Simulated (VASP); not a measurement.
Here is a VASP 6.6.1 calculation.

The input INCAR:

```
SYSTEM = SmNi5
ALGO = Normal
EDIFF = 1E-6
ENCUT = 520
GGA = PE
ISIF = 2
ISMEAR = -1
ISPIN = 2
LASPH = .TRUE.
LCHARG = .TRUE.
LELF = .TRUE.
LMAXMIX = 6
LORBIT = 11
LREAL = .FALSE.
LVHAR = .TRUE.
LWAVE = .FALSE.
MAGMOM = 6.5 2.5 2.5 2.5 2.5 2.5
NELM = 100
PREC = Accurate
SIGMA = 0.05
```

The input KPOINTS:

```
k-points
0
G
  6 6 7
  0 0 0
```

Contents of POSCAR:

```
SmNi5
1.0
    4.9220000000      0.0000000000      0.0000000000
   -2.4610000000      4.2625770374      0.0000000000
    0.0000000000      0.0000000000      3.9600000000
Sm Ni
1 5
Direct
    0.0000000000      0.0000000000      0.0000000000
    0.0000000000      0.5000000000      0.5000000000
    0.5000000000      0.5000000000      0.5000000000
    0.5000000000      0.0000000000      0.5000000000
    0.6666666667      0.3333333333      0.0000000000
    0.3333333333      0.6666666667      0.0000000000
```

Potentials or basis: VASP PAW PBE potentials, release 64 (Sm, Ni).

Run with:

```bash
$ cat potpaw_PBE.64/Sm/POTCAR potpaw_PBE.64/Ni/POTCAR > POTCAR
$ mpirun -np 1 vasp_std > vasp.out
```

Q: Predict the net moment.

A: 3.53 μB per cell.

Q: Estimate the site moments.

A: Sm +5.29; Ni -0.45, -0.43 μB.

Stress tensor (GPa, compression positive):
```
1.88 0.00 0.00
0.00 1.88 0.00
0.00 0.00 1.07
```

Caveat: the magnetic or orbital state may not be the lowest. The state reached can hang on the start; a lower one may exist.

The PBE single point behind this (6 atoms in its input) needed 19 min (wall time) on one MPI rank of Intel Xeon Platinum 8559C (Emerald Rapids). The host was shared with other jobs.
